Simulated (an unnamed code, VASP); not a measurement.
# Cross-check of ZrS2 between VASP and the unnamed code, part 2 of 2

One calculation is typed for both programs; each brings its own data sets and cutoff. How far apart do they land? The cell is taken from a series of VASP runs on this material, whose earlier steps may have relaxed, scaled or displaced it; both programs get it as it stands.

VASP 6.6.1 and the unnamed code.

So far: The structure; VASP: band structure, HSE06, spin-orbit coupling.

## Step 3: unnamed code: band structure, HSE06, spin-orbit coupling

Level of this step: the unnamed code beside VASP: Kohn-Sham DFT, plane waves, HSE06, spin-orbit coupling (unnamed code).

The unnamed code runs on its fully relativistic PAW (standard-fr) files.

The same cell, functional, mesh and smearing now go to the unnamed code, which takes its cutoff from its data sets.

The input, input.yaml:

```yaml
crystal:
  lattice:
    - [3.6614999931, 0.0, 0.0]
    - [-1.8307499965, 3.17095201, 0.0]
    - [0.0, 0.0, 5.827]
  atoms:
    - { symbol: Zr, position: [0.0, 0.0, 0.0] }
    - { symbol: S, position: [0.3333333333, 0.6666666667, 0.23790997] }
    - { symbol: S, position: [0.6666666667, 0.3333333333, 0.76209003] }
hamiltonian:
  xc: { exchange: pbe, correlation: pbe, exx: { coeff: 0.25, omega: 0.2 } }
  pseudopotentials: { kind: paw_fr }
magnetization:
  noncollinear: true
  spin_orbit: true
kpoints:
  mp_grid: { grid: [5, 5, 3] }
  band_path:
    path:
      - [0.0, 0.0, 0.0]
      - [0.11111, 0.0, 0.0]
      - [0.44444, 0.0, 0.0]
      - [0.38889, 0.22222, 0.0]
      - [0.18519, 0.18519, 0.0]
      - [0.0, 0.0, 0.11111]
      - [0.0, 0.0, 0.5]
      - [0.44444, 0.0, 0.5]
      - [0.5, 0.0, 0.5]
      - [0.38889, 0.22222, 0.5]
      - [0.18519, 0.18519, 0.5]
      - [0.5, 0.0, 0.38889]
      - [0.33333, 0.33333, 0.0]
      - [0.33333, 0.33333, 0.5]
    npoints: 1
scf:
  occupations: { method: gaussian, width: 0.03 }
  n_extra_bands: 14
output:
  forces: true
  stress: true
  eigenvalues: true
```

The run is started by

```console
dft run input.yaml --threads 4 --pin off --max-ram 9216MiB --backend cpu --events-out ev --progress --plain --runs-dir out
```

Numbers of over 12 decimals in the logs are rounded to 6 here.

What it wrote:

```text
Warning: output.stress: scf.convergence.dr2_threshold = 1e-7 eV (the SCF's general default) is looser than the 3e-10 eV advised for a printed stress (1e-10 eV for each atom of the cell: 3). What an SCF threshold leaves in a stress goes as its square root, and in the free energy as the threshold itself, and one threshold admits the most on a small cell: [figures from the program's tests cut] Set scf.convergence.dr2_threshold to 3e-10 eV or tighter. The threshold is an SCF's pass mark: one that does not reach it within its budget of iterations ends unconverged, or closes short of it on a stop that the run arms, and scf.convergence.dr2_threshold's page says what that costs each kind of run
Warning: output.stress: scf.exx.energy_threshold = 1e-6 eV is looser than the 3e-8 eV advised for a stress under a hybrid functional (1e-8 eV for each atom of the cell: 3). Every SCF of the exchange loop can meet its threshold on dr2 while the loop round them stops early: no threshold on dr2 bounds what that leaves in the stress. Set scf.exx.energy_threshold to 3e-8 eV or tighter. The threshold is the loop's pass mark: a loop that does not reach it within its budget of cycles ends unconverged, and scf.exx.energy_threshold's page has the law
scf.n_extra_bands = 14 over 24 filled bands (N_el = 24.0): the run solves 38 bands
Engine: dft, aarch64-unknown-linux-gnu
Pseudopotentials: kind: paw_fr
Pseudopotential: Zr, paw_fr, valence charge 12, recommended cutoff 420 eV (normal), Zr.paw#standard-fr
Pseudopotential: S, paw_fr, valence charge 6, recommended cutoff 420 eV (normal), S.paw#standard-fr
Functional definition: unnamed
  parameter a_1 = 0.25
  parameter omega_1 = 0.2/angstrom
  exchange = pbe_x + (-a_1)*pbe_x_sr(omega_1) + a_1*exact_x_sr(omega_1)
  correlation = pbe_c
non-collinear run that drives no moment, with spin-orbit: no starting moment large enough to seed its density (crystal.atoms[].spin), no starting occupations that ask for one, no magnetisation constraint and no magnetic field, so the semilocal B_xc is pinned to zero
Crystal: 3 atoms, lattice volume = 67.654 Å³
Basis set: ecut = 420 eV, 1327 PW (Γ), exchange–correlation on 50×50×80 points (8 copies of the dense FFT grid, shifted against one another)
Bands: 38, of which v1, the nominal top of the filled ones, is band 24 counted from 1 (23 counted from 0)
Symmetry: 12 space group operations + 12 with time reversal
Magnetic group: BNS 164.86 (UNI 1316), of the structure as read, at distance tolerance 4.1e-5 Å
k-points: 12 of 75
Projection manifold: j_resolved (fully-relativistic pseudo-atomic orbitals)
Non-local potential: Zr, projectors of the file, l = 0: 3, l = 1: 4, l = 2: 4, l = 3: 4
Non-local potential: S, projectors of the file, l = 0: 2, l = 1: 4, l = 2: 4
PAW form: soft (Blöchl's): semilocal exchange-correlation on the pseudo side does not see the compensation charge
PAW frozen core: Zr, regenerated for the run's functional, and the local potential with it (the file was generated under x = pbe(κ = 0.804, μ = 0.219515), c = pbe(β = 0.066725))
PAW frozen core: S, regenerated for the run's functional, and the local potential with it (the file was generated under x = pbe(κ = 0.804, μ = 0.219515), c = pbe(β = 0.066725))
PAW one-centre angular grid: Zr, 590 points (default); XC on 96 Gauss nodes
PAW one-centre angular grid: S, 110 points (default); XC on 64 Gauss nodes
Initial density: superposition of atomic densities (chi_scale 0.1, normalization cell, long waves kept (reshape's long-wave potential 0.05 eV rms))
Initial wavefunctions: pseudopotential atomic-orbital guess
Functional: x = pbe(κ = 0.804, μ = 0.219515), c = pbe(β = 0.066725), warm-up for x = pbe(κ = 0.804, μ = 0.219515) + 0.25 (exact − pbe) at short range (hse, ω = 0.2 Å⁻¹), c = pbe(β = 0.066725)
SCF iter   1: F=—  HF=-5994.465713 eV  |F-HF|=—  |Δ(HF+E_count)|=         —  Δρ=4.72e-2  dr2=4.86e0  dr2_m=0.00e0 (ungated)  ethr=1.00e-1  |M|=0.00e0 ∫|m|=0.00e0 μB  |m|>n=0.0e0 m-floor=0.0e0 τ_xc=0.0e0  β_m=0.30  ⟨swp⟩=5.0  Hψ=1640  notcnv=0
preconditioner: auto → none  [insulator: Δε(μ)=0.785 eV  Ē_g=9.467 eV  σ=0.030 eV  W_gap=1.00  n_scr=22 (ndim 8)  ℏωp=18.1 eV  f_vac=0.000  D(μ)=0.00/eV (n_scr^D=0)]
SCF iter   2: F=—  HF=-5993.513343 eV  |F-HF|=—  |Δ(HF+E_count)|=   9.52e-1  Δρ=2.57e-2  dr2=6.74e-1  dr2_m=0.00e0 (ungated)  ethr=2.03e-2  |M|=0.00e0 ∫|m|=0.00e0 μB  |m|>n=0.0e0 m-floor=0.0e0 τ_xc=0.0e0  β_m=0.28  ⟨swp⟩=3.9  Hψ=1198  notcnv=0  defer=2
SCF iter   3: F=—  HF=-5993.398132 eV  |F-HF|=—  |Δ(HF+E_count)|=   1.15e-1  Δρ=1.51e-2  dr2=1.15e-1  dr2_m=0.00e0 (ungated)  ethr=2.81e-3  |M|=0.00e0 ∫|m|=0.00e0 μB  |m|>n=0.0e0 m-floor=0.0e0 τ_xc=0.0e0  β_m=0.40  ⟨swp⟩=3.2  Hψ=1063  notcnv=0  defer=2
SCF iter   4: F=—  HF=-5993.396652 eV  |F-HF|=—  |Δ(HF+E_count)|=   1.48e-3  Δρ=6.02e-3  dr2=1.31e-2  dr2_m=0.00e0 (ungated)  ethr=4.78e-4  |M|=0.00e0 ∫|m|=0.00e0 μB  |m|>n=0.0e0 m-floor=0.0e0 τ_xc=0.0e0  β_m=0.57  ⟨swp⟩=3.2  Hψ=1017  notcnv=0  defer=2
iter 5 solved again at ethr=4.72e-6 eV; its pass at ethr=5.44e-5 eV (dr2=1.13e-3 eV) is discarded
[...]
SCF iter   6: F=—  HF=-5995.205614 eV  |F-HF|=—  |Δ(HF+E_count)|=   1.96e-5  Δρ=6.53e-5  dr2=6.38e-6  dr2_m=0.00e0 (ungated)  ethr=3.08e-8  |M|=0.00e0 ∫|m|=0.00e0 μB  |m|>n=0.0e0 m-floor=0.0e0 τ_xc=0.0e0  β_m=0.64  ⟨swp⟩=3.2  Hψ=1058  notcnv=0  defer=2
SCF iter   7: F=-5995.205611 eV  HF=-5995.205612 eV  |F-HF|=1.00e-6  |Δ(HF+E_count)|=   1.46e-6  Δρ=2.51e-5  dr2=1.93e-6  dr2_m=0.00e0 (ungated)  ethr=2.31e-8  |M|=0.00e0 ∫|m|=0.00e0 μB  |m|>n=0.0e0 m-floor=0.0e0 τ_xc=0.0e0  ⟨swp⟩=3.1  Hψ=891  notcnv=0  defer=2
SCF 2 stopped early in 7 iterations: F = -5995.205611 eV  dr2 = 1.93e-6
  Residual-converged pass: ⟨swp⟩=3.1  Hψ=1034  notcnv=0  max |occ|·‖R‖ = 6.0e-6 eV (tolerance 6.7e-6 eV)  dr2=1.94e-6  dr2_m=0.00e0 (ungated)  dr2_onsite=7.07e-9  max |Δocc| = 0.0e0
  greatest PAW one-centre occupation: 0.993 electrons in one spin orbital (limit 2), on the Zr atom at site 0 (counted from 0), in its partial waves of l = 0
hybrid outer 1: dexx = +1.157e-2 eV, tail = 1.07e-5 eV
Projection manifold: j_resolved (fully-relativistic pseudo-atomic orbitals)
Exchange kernel: α = 0.2500, screened, ω = 0.2000 Å⁻¹, Wigner–Seitz truncation, v(0) = 1122.4551 eV·Å³, q-mesh 5×5×3, nearest image of the exchange supercell L = 17.48 Å, pair-density grid 15×15×25, without the augmentation charges, whose exchange is taken in its separable form by FFT convolution over the k-point mesh (sized by the pseudopotential files, 24×24×40 at the most), smooth part of the exact exchange by density-matrix convolution
Frozen-core exchange: fock
SCF iter   1: F=—  HF=-5995.205521 eV  |F-HF|=—  |Δ(HF+E_count)|=         —  Δρ=3.38e-5  dr2=4.02e-7  dr2_m=0.00e0 (ungated)  ethr=2.22e-7  |M|=0.00e0 ∫|m|=0.00e0 μB  |m|>n=0.0e0 m-floor=0.0e0 τ_xc=0.0e0  β_m=0.30  ⟨swp⟩=5.8  Hψ=1274  notcnv=0
preconditioner: auto → none  [insulator: Δε(μ)=1.964 eV  Ē_g=11.196 eV  σ=0.030 eV  W_gap=1.00  n_scr=22 (ndim 8)  ℏωp=18.1 eV  f_vac=0.021  D(μ)=0.00/eV (n_scr^D=0)]
SCF iter   2: F=—  HF=-5995.205522 eV  |F-HF|=—  |Δ(HF+E_count)|=   4.27e-7  Δρ=2.73e-5  dr2=1.10e-6  dr2_m=0.00e0 (ungated)  ethr=1.50e-9  |M|=0.00e0 ∫|m|=0.00e0 μB  |m|>n=0.0e0 m-floor=0.0e0 τ_xc=0.0e0  β_m=0.30  ⟨swp⟩=3.5  Hψ=954  notcnv=0  defer=2
SCF iter   3: F=—  HF=-5995.205521 eV  |F-HF|=—  |Δ(HF+E_count)|=   2.37e-7  Δρ=1.34e-5  dr2=1.29e-7  dr2_m=0.00e0 (ungated)  ethr=1.50e-9  |M|=0.00e0 ∫|m|=0.00e0 μB  |m|>n=0.0e0 m-floor=0.0e0 τ_xc=0.0e0  β_m=0.65  ⟨swp⟩=3.2  Hψ=835  notcnv=0  defer=2
SCF iter   4: F=—  HF=-5995.205521 eV  |F-HF|=—  |Δ(HF+E_count)|=   2.21e-8  Δρ=8.46e-6  dr2=1.49e-7  dr2_m=0.00e0 (ungated)  ethr=4.58e-10  |M|=0.00e0 ∫|m|=0.00e0 μB  |m|>n=0.0e0 m-floor=0.0e0 τ_xc=0.0e0  β_m=0.54  ⟨swp⟩=3.2  Hψ=954  notcnv=0  defer=2
SCF iter   5: F=—  HF=-5995.205521 eV  |F-HF|=—  |Δ(HF+E_count)|=   2.56e-8  Δρ=4.17e-6  dr2=3.25e-8  dr2_m=0.00e0 (ungated)  ethr=4.58e-10  |M|=0.00e0 ∫|m|=0.00e0 μB  |m|>n=0.0e0 m-floor=0.0e0 τ_xc=0.0e0  β_m=0.77  ⟨swp⟩=2.0  Hψ=746  notcnv=0
SCF iter   6: F=—  HF=-5995.205521 eV  |F-HF|=—  |Δ(HF+E_count)|=   7.74e-9  Δρ=6.95e-7  dr2=1.47e-9  dr2_m=0.00e0 (ungated)  ethr=1.35e-10  |M|=0.00e0 ∫|m|=0.00e0 μB  |m|>n=0.0e0 m-floor=0.0e0 τ_xc=0.0e0  β_m=0.76  ⟨swp⟩=2.6  Hψ=821  notcnv=0
SCF iter   7: F=-5995.205521 eV  HF=-5995.205521 eV  |F-HF|=7.11e-10  |Δ(HF+E_count)|=   5.99e-9  Δρ=7.42e-7  dr2=8.49e-10  dr2_m=0.00e0 (ungated)  ethr=3.63e-12  |M|=0.00e0 ∫|m|=0.00e0 μB  |m|>n=0.0e0 m-floor=0.0e0 τ_xc=0.0e0  ⟨swp⟩=4.3  Hψ=1195  notcnv=0  defer=4
SCF 3 converged in 7 iterations: F = -5995.205521 eV  dr2 = 8.49e-10
  Residual-converged pass: ⟨swp⟩=2.2  Hψ=744  notcnv=0  max |occ|·‖R‖ = 5.4e-7 eV (tolerance 5.4e-7 eV)  dr2=8.59e-10  dr2_m=0.00e0 (ungated)  dr2_onsite=1.48e-11  max |Δocc| = 0.0e0
hybrid outer 2: dexx = +2.690e-7 eV, tail = 4.37e-9 eV, Δε = 5.68e-4 eV (about 1.16e-5 eV left of the loop's levels), ΔF = 1.62e-3 eV/Å (tail 3.03e-4)
NSCF: frozen V_eff on 14 k-points
hybrid SCF converged: 2 outer / 14 inner (+6 warm-up), last move |dexx| = 2.69e-7 eV, tail = 4.37e-9 eV
Magnetization: |M| = 0.0000 μB,  M = (+0.0000, +0.0000, +0.0000) μB
Absolute magnetization: 0.0000 μB (∫|m|)
  site 0: m = (+0.0000, +0.0000, +0.0000) μB, |m| = 0.0000 μB  (R = 1.04 Å)
  site 1: m = (+0.0000, +0.0000, +0.0000) μB, |m| = 0.0000 μB  (R = 1.04 Å)
  site 2: m = (+0.0000, +0.0000, +0.0000) μB, |m| = 0.0000 μB  (R = 1.04 Å)
Free energy (F): -5995.205521 eV
Frozen-core exchange: fock
Harris-Foulkes:  -5995.205521 eV  (|F-HF|=7.11e-10)
Internal energy: -5995.205521 eV  (E = F + TS)
E sigma→0 (E₀):  -5995.205521 eV
Fermi energy:    7.613455 eV
--- Per-component energies (eV) ---
  E_band       = -203.894795
  E_kinetic    = 548.309589
  E_local      = -1327.640198  (includes V_loc(G=0)·N_el)
  E_nonlocal   = 133.057102
  E_hartree    = 467.681444
  E_xc         = -286.847026
  E_vxc        = -294.151507  (∫ρ·V_xc dr)
  E_exx        = -54.699073  (= α·E_x^exact, valence–valence)
  E_paw        = -4172.154577  (= ΣΔE_a)
  E_vpaw       = -89.434160  (= ΣTr[D̂ρ^β])
  E_aug_tail   = 0.000025  (compensation charges beyond the density's cutoff)
  E_ewald      = -1302.336973
  E_core_change = -0.575834  (= ΣΔE_core)
  E_smearing   = -0.000000  (= −TS)
  E_closure    = 0.000000  (closes the sum)
  Σ components = -5995.205521   (vs F -5995.205521, Δ=9.09e-13)
--- Forces (eV/Å), atoms counted from 1 ---
  atom   1  Zr    -0.00000000    -0.00000000    -0.00000000
  atom   2  S      0.00000000     0.00000000     0.57460974
  atom   3  S     -0.00000000    -0.00000000    -0.57460974
  max |Σ_I F_I| component: 1.11e-16 eV/Å
--- Stress (GPa, compression-positive) ---
        3.773380       0.000000       0.000000
        0.000000       3.773380      -0.000000
        0.000000      -0.000000       5.276777
  P = ⅓ Tr σ = 4.2745 GPa (42.745 kbar)
--- Band table (eV; the first three rows and the last of 12) ---
  k-point 0: bands = [... 20 lower, 6.4901, 6.4901, 6.6318, 6.6318, 9.0398, 9.0398, 9.0534, 9.0534, ... 10 higher]
  k-point 1: bands = [... 20 lower, 6.2917, 6.2917, 6.3898, 6.3898, 9.0113, 9.0113, 9.0228, 9.0228, ... 10 higher]
  k-point 2: bands = [... 20 lower, 5.6218, 5.6218, 6.4888, 6.4888, 9.0987, 9.0987, 10.0724, 10.0724, ... 10 higher]
  k-point 11: bands = [... 20 lower, 4.4750, 4.4750, 5.1524, 5.1524, 9.3962, 9.3962, 10.8134, 10.8134, ... 10 higher]
```

It took 4.4 min on 4 threads of Arm Neoverse V1, shared host; peak memory 1.8 GiB; 16 min of CPU time.

In the SCF lines HF is the Harris–Foulkes energy and dr2 the Hartree energy of the density residual, in eV; the loop may stop once dr2 is under the threshold and the program's other checks hold. Hψ counts applications of the Hamiltonian.

## Step 4: Differences

Known differences besides the potentials themselves: spin-orbit coupling enters by fully relativistic files in the unnamed code and inside the spheres in VASP; exact exchange at q = 0 is treated differently, which shows on coarse meshes; VASP keeps PBE cores, the unnamed code makes them for the functional; the cutoff is 420 eV in the unnamed code and 350 eV in VASP; VASP takes a coarser grid for exact exchange (PRECFOCK = Fast). Total energies have different zeros and are not compared.

The two programs side by side:

| quantity | unnamed code | VASP | difference |
| --- | --- | --- | --- |
| gap over the path points (eV) | 1.833 | 1.827 | +0.005 |

Forces (eV/Å; atoms numbered as in POSCAR):

| atom | unnamed code x, y, z | VASP x, y, z |
| --- | --- | --- |
| Zr1 | 0.000, 0.000, 0.000 | 0.000, 0.000, 0.000 |
| S2 | 0.000, 0.000, 0.575 | 0.000, 0.000, 0.582 |
| S3 | 0.000, 0.000, -0.575 | 0.000, 0.000, -0.582 |

Levels at points of the path, from each program's valence-band top (eV; 8 filled, then empty):

| k (reciprocal lattice) | unnamed code | VASP |
| --- | --- | --- |
| 0.000 0.000 0.000 | -3.47 -3.47 -0.29 -0.29 -0.17 -0.17 -0.03 -0.03 2.38 2.38 2.39 2.39 3.56 3.56 | -3.46 -3.46 -0.29 -0.29 -0.17 -0.17 -0.03 -0.03 2.38 2.38 2.39 2.39 3.56 3.56 |
| 0.111 0.000 0.000 | -3.38 -3.38 -1.06 -1.06 -0.57 -0.57 0.00 0.00 2.50 2.50 2.82 2.82 3.68 3.68 | -3.38 -3.38 -1.05 -1.05 -0.57 -0.57 0.00 0.00 2.50 2.50 2.82 2.82 3.67 3.67 |
| 0.444 0.000 0.000 | -3.00 -3.00 -2.81 -2.81 -1.90 -1.90 -1.55 -1.55 2.03 2.03 4.28 4.28 4.58 4.58 | -3.00 -3.00 -2.81 -2.81 -1.90 -1.90 -1.54 -1.54 2.02 2.02 4.29 4.29 4.59 4.59 |
| 0.389 0.222 0.000 | -3.13 -3.13 -2.48 -2.48 -2.45 -2.45 -1.71 -1.71 2.91 2.91 4.19 4.19 4.27 4.27 | -3.12 -3.12 -2.48 -2.48 -2.46 -2.46 -1.71 -1.71 2.91 2.91 4.20 4.20 4.28 4.28 |
| 0.185 0.185 0.000 | -3.62 -3.62 -2.77 -2.77 -2.11 -2.11 -0.76 -0.76 2.85 2.85 3.55 3.55 4.57 4.57 | -3.62 -3.62 -2.76 -2.76 -2.11 -2.11 -0.76 -0.76 2.85 2.85 3.55 3.55 4.58 4.58 |
| 0.000 0.000 0.111 | -3.46 -3.46 -0.33 -0.33 -0.21 -0.21 -0.19 -0.19 2.37 2.37 2.38 2.38 3.63 3.63 | -3.46 -3.46 -0.33 -0.33 -0.20 -0.20 -0.18 -0.18 2.37 2.37 2.39 2.39 3.62 3.62 |
| 0.000 0.000 0.500 | -3.43 -3.43 -1.92 -1.92 -0.41 -0.41 -0.31 -0.31 2.34 2.34 2.35 2.35 3.90 3.90 | -3.42 -3.42 -1.91 -1.91 -0.40 -0.40 -0.30 -0.30 2.34 2.34 2.35 2.35 3.89 3.89 |
| 0.444 0.000 0.500 | -3.15 -3.15 -2.47 -2.47 -1.33 -1.33 -0.95 -0.95 1.86 1.86 4.28 4.28 4.56 4.56 | -3.14 -3.14 -2.47 -2.47 -1.32 -1.32 -0.95 -0.95 1.86 1.86 4.28 4.28 4.56 4.56 |
| 0.500 0.000 0.500 | -3.16 -3.16 -2.55 -2.55 -1.31 -1.31 -0.92 -0.92 1.83 1.83 4.30 4.30 4.59 4.59 | -3.15 -3.15 -2.56 -2.56 -1.31 -1.31 -0.92 -0.92 1.83 1.83 4.30 4.30 4.59 4.59 |
| 0.389 0.222 0.500 | -3.00 -3.00 -2.62 -2.62 -2.12 -2.12 -1.54 -1.54 2.82 2.82 4.08 4.08 4.25 4.25 | -2.99 -2.99 -2.62 -2.62 -2.12 -2.12 -1.55 -1.55 2.82 2.82 4.08 4.08 4.25 4.25 |

The forces differ by 3.6 meV/Å r.m.s., which is 1.3 % of the r.m.s. force of 0.27 eV/Å (both taken over all components). Among the levels compared at these points, filled levels agree within 9 meV and empty ones within 9 meV.

## Step 5: What came out

| Quantity | Value |
| --- | --- |
| difference in gap over the path points (band structure, HSE06, spin-orbit coupling) | 0.0053 eV |

The difference in gap over the path points is 0.0053 eV (band structure, HSE06, spin-orbit coupling), within the 0.08 eV picked in this series as the mark of a large difference. Such differences can come from data sets, numerical settings and the points named under the comparisons, not from the functional's error against experiment.

[Lines on the potential files, build, host, timing and source positions are cut from VASP's logs without a mark.]

[Logs are printed without paths, hosts, clocks, repeated set-up lines and the standing remarks that a program may print on its own settings, such as how far it seeks lower states.]

[Hosts, paths, dates, database ids (printed as entryN), source tags and the programs' standing remarks are cut or masked in the printed files.]
